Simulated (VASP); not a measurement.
# Ba3PbO (Pm-3m) in VASP: notebook

Ba3PbO is run at these levels: PBEsol; tasks: single point.

Everything below comes from runs of VASP 6.6.1. Logs are shortened: lines on timing, memory, paths and dates and some standing lists are left out, and cuts for length are marked.

## Step 1: The cell of the first run

It takes space group Pm-3m (No. 221, cubic). Conventional cell: a = 5.459 Å, b = 5.459 Å, c = 5.459 Å, α = 90.00°, β = 90.00°, γ = 90.00°. Ba (site symmetry 4/mmm) has 2 O at 2.73 Å within 3.6 Å. Pb (site symmetry m-3m) has 12 Ba at 3.86 Å and 8 O at 4.73 Å within 5.1 Å. Within 3.6 Å of O (site symmetry m-3m) lie 6 Ba at 2.73 Å.

## Step 2: Single point, PBEsol

INCAR

```
PREC = Accurate ; ENCUT = 600
EDIFF = 1E-6 ; ISMEAR = 0
SIGMA = 0.2 ; LREAL = F
LASPH = T ; NELM = 120
ALGO = Normal ; ISIF = 2
LWAVE = F ; LCHARG = F
GGA = PS ; NBANDS = 33
GGA_COMPAT = F
```

KPOINTS

```
regular mesh
0
Gamma
  4 4 4
```

POSCAR

```
Ba3PbO
1.0
    5.4590000000      0.0000000000      0.0000000000
    0.0000000000      5.4590000000      0.0000000000
    0.0000000000      0.0000000000      5.4590000000
Ba Pb O
3 1 1
Direct
    0.0000000000      0.5000000000      0.5000000000
    0.5000000000      0.0000000000      0.5000000000
    0.5000000000      0.5000000000      0.0000000000
    0.0000000000      0.0000000000      0.0000000000
    0.5000000000      0.5000000000      0.5000000000
```

Potentials or basis: VASP PAW PBE potentials, release 64 (Ba_sv, Pb_d, O).

Launch:

```console
$ cat potpaw_PBE.64/Ba_sv/POTCAR potpaw_PBE.64/Pb_d/POTCAR potpaw_PBE.64/O/POTCAR > POTCAR
$ mpirun -np 1 vasp_std > vasp.out
```

OUTCAR:

```text
PREC = Accurate
   ENCUT = 600
   EDIFF = 1E-6
   ISMEAR = 0
   LREAL = F
   LASPH = T
   NELM = 120
   ISIF = 2
   GGA = PS

 ion  position               nearest neighbor table
   1  0.000  0.500  0.500-   5 2.73   5 2.73   4 3.86   2 3.86   3 3.86   4 3.86   2 3.86   4 3.86
                             4 3.86   2 3.86   3 3.86   3 3.86   3 3.86   2 3.86
   2  0.500  0.000  0.500-   5 2.73   5 2.73   4 3.86   1 3.86   3 3.86   4 3.86   1 3.86   3 3.86
                             3 3.86   3 3.86   1 3.86   4 3.86   4 3.86   1 3.86
   3  0.500  0.500  0.000-   5 2.73   5 2.73   4 3.86   1 3.86   1 3.86   2 3.86   2 3.86   2 3.86
                             4 3.86   2 3.86   1 3.86   4 3.86   1 3.86   4 3.86
   4  0.000  0.000  0.000-   1 3.86   2 3.86   3 3.86   1 3.86   2 3.86   1 3.86   3 3.86   1 3.86
                             2 3.86   3 3.86   2 3.86   3 3.86
   5  0.500  0.500  0.500-   1 2.73   2 2.73   3 2.73   3 2.73   2 2.73   1 2.73

  LATTYP: Found a simple cubic cell.
 ALAT       =     5.4590000000

  Lattice vectors:

 A1 = (   5.4590000000,   0.0000000000,   0.0000000000)
 A2 = (   0.0000000000,   5.4590000000,   0.0000000000)
 A3 = (   0.0000000000,   0.0000000000,   5.4590000000)

Analysis of symmetry for initial positions (statically):
=====================================================================
 Subroutine PRICEL returns:
 Original cell was already a primitive cell.

 Routine SETGRP: Setting up the symmetry group for a
 simple cubic supercell.

 Subroutine GETGRP returns: Found 48 space group operations
 (whereof 48 operations were pure point group operations)
 out of a pool of 48 trial point group operations.

The static configuration has the point symmetry O_h .

Analysis of symmetry for dynamics (positions and initial velocities):
=====================================================================
 Subroutine PRICEL returns:
 Original cell was already a primitive cell.

 Routine SETGRP: Setting up the symmetry group for a
 simple cubic supercell.

 Subroutine GETGRP returns: Found 48 space group operations
 (whereof 48 operations were pure point group operations)
 out of a pool of 48 trial point group operations.

The dynamic configuration has the point symmetry O_h .

 Subroutine INISYM returns: Found 48 space group operations
 (whereof 48 operations are pure point group operations),
 and found     1 'primitive' translations

----------------------------------------------------------------------------------------

                                     Primitive cell

  volume of cell :     162.6819

  direct lattice vectors                    reciprocal lattice vectors
     5.459000000  0.000000000  0.000000000     0.183183733  0.000000000  0.000000000
     0.000000000  5.459000000  0.000000000     0.000000000  0.183183733  0.000000000
     0.000000000  0.000000000  5.459000000     0.000000000  0.000000000  0.183183733

  length of vectors
     5.459000000  5.459000000  5.459000000     0.183183733  0.183183733  0.183183733

  position of ions in fractional coordinates (direct lattice)
     0.000000000  0.500000000  0.500000000
     0.500000000  0.000000000  0.500000000
     0.500000000  0.500000000  0.000000000
     0.000000000  0.000000000  0.000000000
     0.500000000  0.500000000  0.500000000

  ion indices of the primitive-cell ions
   primitive index   ion index
                 1           1
                 2           2
                 3           3
                 4           4
                 5           5

----------------------------------------------------------------------------------------

 KPOINTS: regular mesh

Automatic generation of k-mesh.
 Grid dimensions read from file:
 generate k-points for:    4    4    4

 Generating k-lattice:

  Cartesian coordinates                     Fractional coordinates (reciprocal lattice)
     0.045795933  0.000000000  0.000000000     0.250000000  0.000000000  0.000000000
     0.000000000  0.045795933  0.000000000     0.000000000  0.250000000  0.000000000
     0.000000000  0.000000000  0.045795933     0.000000000  0.000000000  0.250000000

  Length of vectors
     0.045795933  0.045795933  0.045795933

  Shift w.r.t. Gamma in fractional coordinates (k-lattice)
     0.000000000  0.000000000  0.000000000

 Subroutine IBZKPT returns following result:
 ===========================================

 Found     10 irreducible k-points:

 Following reciprocal coordinates:
            Coordinates               Weight
  0.000000  0.000000  0.000000      1.000000
  0.250000  0.000000  0.000000      6.000000
  0.500000  0.000000  0.000000      3.000000
  0.250000  0.250000  0.000000     12.000000
  0.500000  0.250000  0.000000     12.000000
  0.500000  0.500000  0.000000      3.000000
  0.250000  0.250000  0.250000      8.000000
  0.500000  0.250000  0.250000     12.000000
  0.500000  0.500000  0.250000      6.000000
  0.500000  0.500000  0.500000      1.000000
   k-points           NKPTS =     10   k-points in BZ     NKDIM =     10   number of bands    NBANDS=     33
   number of dos      NEDOS =    301   number of ions     NIONS =      5
   total plane-waves  NPLWV = 110592
   dimension x,y,z NGX =    48 NGY =   48 NGZ =   48
   dimension x,y,z NGXF=    96 NGYF=   96 NGZF=   96
   ions per type =               3   1   1
   NGX,Y,Z   is equivalent  to a cutoff of  14.62, 14.62, 14.62 a.u.
   NGXF,Y,Z  is equivalent  to a cutoff of  29.24, 29.24, 29.24 a.u.
 SYSTEM =  unknown system
   PREC   = accura    normal or accurate (medium, high low for compatibility)
   ISTART =      0    job   : 0-new  1-cont  2-samecut
   ICHARG =      2    charge: 1-file 2-atom 10-const
   ISPIN  =      1    spin polarized calculation?
   LNONCOLLINEAR =      F non collinear calculations
   LSORBIT =      F    spin-orbit coupling
   LASPH  =      T    aspherical Exc in radial PAW
   ENCUT  =  600.0 eV  44.10 Ry    6.64 a.u.  10.90 10.90 10.90*2*pi/ulx,y,z
   NELM   =    120;   NELMIN=  2; NELMDL= -5     # of ELM steps
   EDIFF  = 0.1E-05   stopping-criterion for ELM
   LREAL  =      F    real-space projection
   EDIFFG = 0.1E-04   stopping-criterion for IOM
   NSW    =      0    number of steps for IOM
   IBRION =     -1    ionic relax: 0-MD 1-quasi-New 2-CG
   NFREE  =      0    steps in history (QN), initial steepest desc. (CG)
   ISIF   =      2    stress and relaxation
   ISYM   =      2    0-nonsym 1-usesym 2-fastsym
   POTIM  = 0.5000    time-step for ionic-motion
   TEBEG  =    0.0;   TEEND  =   0.0 temperature during run
   PSTRESS=    0.0 pullay stress
   NELECT =      50.0000    total number of electrons
   NUPDOWN=      -1.0000    fix difference up-down
   EMIN   =  10.00;   EMAX   =-10.00  energy-range for DOS
   EFERMI =   0.00;   METHOD = LEGACY
   ISMEAR =     0;   SIGMA  =   0.20  broadening in eV -4-tet -1-fermi 0-gaus
   EFERMI_NEDOS =   21; number of points for ismear=-14 and -15
   IALGO  =     38    algorithm
   IMIX   =      4    mixing-type and parameters
     AMIX     =   0.40;   BMIX     =  1.00
     AMIX_MAG =   1.60;   BMIX_MAG =  1.00
  volume/ion in A,a.u.               =      32.54       219.57
  Fermi-wavevector in a.u.,A,eV,Ry     =   1.104804  2.087776 16.607148  1.220591
  Thomas-Fermi vector in A             =   2.241282
   LORBIT       =      0    0 simple, 1 ext, 2 COOP (PROOUT), +10 PAW based schemes
   GGA     = PS    functional components
   LHFCALC =     F    Hartree Fock is set to
   AEXX    =    0.0000 exact exchange contribution
   IVDW    =     0    specifies the selected vdW correction
   LEPSILON=     F    determine dielectric tensor
   LRPA    =     F    only Hartree local field effects (RPA)
 non-spin polarized calculation
 Gauss-broadening in eV      SIGMA  =   0.20
  energy-cutoff  :      600.00
  volume of cell :      162.68
 maximum number of plane-waves:      5520
 NGX is ok and might be reduce to    48
   NGX = 21   NGY = 21   NGZ = 21

 number of electron      49.9999997 magnetization

 Free energy of the ion-electron system (eV)
  ---------------------------------------------------
  ext. energy  EPLUGINS =         0.00000000
  ---------------------------------------------------
  free energy    TOTEN  =       -22.64050405 eV

  energy without entropy =      -22.62698409  energy(sigma->0) =      -22.63374407

 E-fermi :   3.7656     XC(G=0):  -9.2802

 val. band max:        3.5975717610   @ k =   0.5000   0.5000   0.5000
 cond. band min:       3.8183858254   @ k =   0.0000   0.0000   0.0000
 fundamental gap:      0.2208140644
 Fermi energy:         3.7655758444

 k-point     1 :       0.0000    0.0000    0.0000
  band No.  band energies     occupation
      1     -24.6687      2.00000
      2     -24.4054      2.00000
      3     -24.4054      2.00000
      4     -13.8549      2.00000
      5     -12.0769      2.00000
      6     -12.0769      2.00000
[... 25 lines left out ...]
     32       6.9553      0.00000
     33       7.2852      0.00000

 k-point     2 :       0.2500    0.0000    0.0000
  band No.  band energies     occupation
      1     -24.6352      2.00000
      2     -24.4376      2.00000
      3     -24.4049      2.00000
      4     -13.9820      2.00000
      5     -12.0837      2.00000
      6     -12.0837      2.00000
[... 25 lines left out ...]
     32       6.6560      0.00000
     33       7.3264      0.00000
[... 250 lines left out ...]
     32       6.6366      0.00000
     33       7.4781      0.00000

 k-point    10 :       0.5000    0.5000    0.5000
  band No.  band energies     occupation
      1     -24.4864      2.00000
      2     -24.4864      2.00000
      3     -24.4864      2.00000
      4     -14.5727      2.00000
      5     -12.0763      2.00000
      6     -12.0763      2.00000
[... 25 lines left out ...]
     32       5.8832      0.00000
     33       8.0014      0.00000

------------------------ aborting loop because EDIFF is reached ----------------------------------------

  FORCE on cell =-STRESS in cart. coord.  units (eV):
  Direction    XX          YY          ZZ          XY          YZ          ZX
  --------------------------------------------------------------------------------------
  -------------------------------------------------------------------------------------
  Total       -0.2397795     -0.2397795     -0.2397795      0.0000000      0.0000000     -0.0000000
  in kB       -2.3614754     -2.3614754     -2.3614754      0.0000000      0.0000000     -0.0000000
  external PRESSURE =      -2.3614754 kB  Pullay stress =       0.0000000 kB

 VOLUME and BASIS-vectors are now :
 -----------------------------------------------------------------------------
  energy-cutoff  :      600.00
  volume of cell :      162.68
      direct lattice vectors                 reciprocal lattice vectors
     5.459000000  0.000000000  0.000000000     0.183183733  0.000000000  0.000000000
     0.000000000  5.459000000  0.000000000     0.000000000  0.183183733  0.000000000
     0.000000000  0.000000000  5.459000000     0.000000000  0.000000000  0.183183733

 POSITION                                       TOTAL-FORCE (eV/Angst)
 -----------------------------------------------------------------------------------
      0.00000      2.72950      2.72950         0.000000      0.000000      0.000000
      2.72950      0.00000      2.72950         0.000000      0.000000      0.000000
      2.72950      2.72950      0.00000         0.000000      0.000000      0.000000
      0.00000      0.00000      0.00000         0.000000      0.000000      0.000000
      2.72950      2.72950      2.72950         0.000000      0.000000      0.000000
 -----------------------------------------------------------------------------------
    total drift:                                0.000000     -0.000000     -0.000000

  FREE ENERGIE OF THE ION-ELECTRON SYSTEM (eV)
  ---------------------------------------------------
  free  energy   TOTEN  =       -22.6405040521 eV

  energy  without entropy=      -22.6269840918  energy(sigma->0) =      -22.63374407
```

Wall time 2 min (1 thread of Intel Xeon 8481C, shared host); peak memory 0.35 GiB.

Results:

| Property | Result |
| --- | --- |
| Free energy | -22.6405 eV |
| Pressure | -0.2 GPa |
| Band gap on the k mesh | zero (filled and empty bands touch) |

Caveat: the PAW data sets were made with another functional, which shifts forces and pressure a little; spin-orbit coupling is left out, which moves the levels of the heavy elements.

## Step 3: Single point, PBEsol

INCAR

```
  PREC = Accurate
  ENCUT = 600
  EDIFF = 1E-6
  ISMEAR = 0
  SIGMA = 0.3
  LREAL = False
  LASPH = True
  NELM = 120
  ALGO = Normal
  ISIF = 2
  LWAVE = False
  LCHARG = True
  GGA = PS
  LELF = True
  LVHAR = True
  NBANDS = 33
  GGA_COMPAT = False
```

KPOINTS

```
Automatic mesh
0
Gamma
  4 4 4
```

POSCAR is that of step 2.

Potentials or basis: VASP PAW PBE potentials, release 64 (Ba_sv, Pb_d, O).

Launch:

```console
$ cat potpaw_PBE.64/Ba_sv/POTCAR potpaw_PBE.64/Pb_d/POTCAR potpaw_PBE.64/O/POTCAR > POTCAR
$ mpirun -np 1 vasp_std > vasp.out
```

It took 86 s on 1 thread of Intel Xeon (Emerald Rapids), shared host; peak memory 0.35 GiB.

The run converged. Its results:

```
Free energy            : -22.6511 eV
Pressure               : -0.3 GPa
Band gap on the k mesh : zero (filled and empty bands touch)
```

Levels at points of the mesh, in eV from the Fermi level:
| k point | band 21 | band 22 | band 23 | band 24 | band 25 | band 26 | band 27 | band 28 | band 29 | band 30 |
| --- | --- | --- | --- | --- | --- | --- | --- | --- | --- | --- |
| (0.00, 0.00, 0.00) | -2.62 | -2.62 | -0.23 | -0.23 | 0.06 | 0.06 | 0.06 | 0.51 | 0.51 | 0.51 |
| (0.50, 0.00, 0.00) | -2.73 | -2.73 | -2.25 | -0.66 | -0.66 | 0.46 | 1.21 | 2.07 | 2.08 | 2.32 |
| (0.50, 0.50, 0.00) | -4.11 | -2.86 | -1.33 | -1.33 | -1.19 | 1.68 | 1.68 | 2.22 | 2.22 | 2.38 |
| (0.50, 0.50, 0.50) | -4.30 | -4.30 | -0.17 | -0.17 | -0.17 | 0.89 | 0.89 | 0.89 | 2.12 | 2.12 |

Caveat: so wide a smearing shifts energies and pressures; the PAW data sets were made with another functional, which shifts forces and pressure a little; spin-orbit coupling is left out, which moves the levels of the heavy elements.

The gap in the log of VASP goes by the Fermi energy; the results here count the filled bands.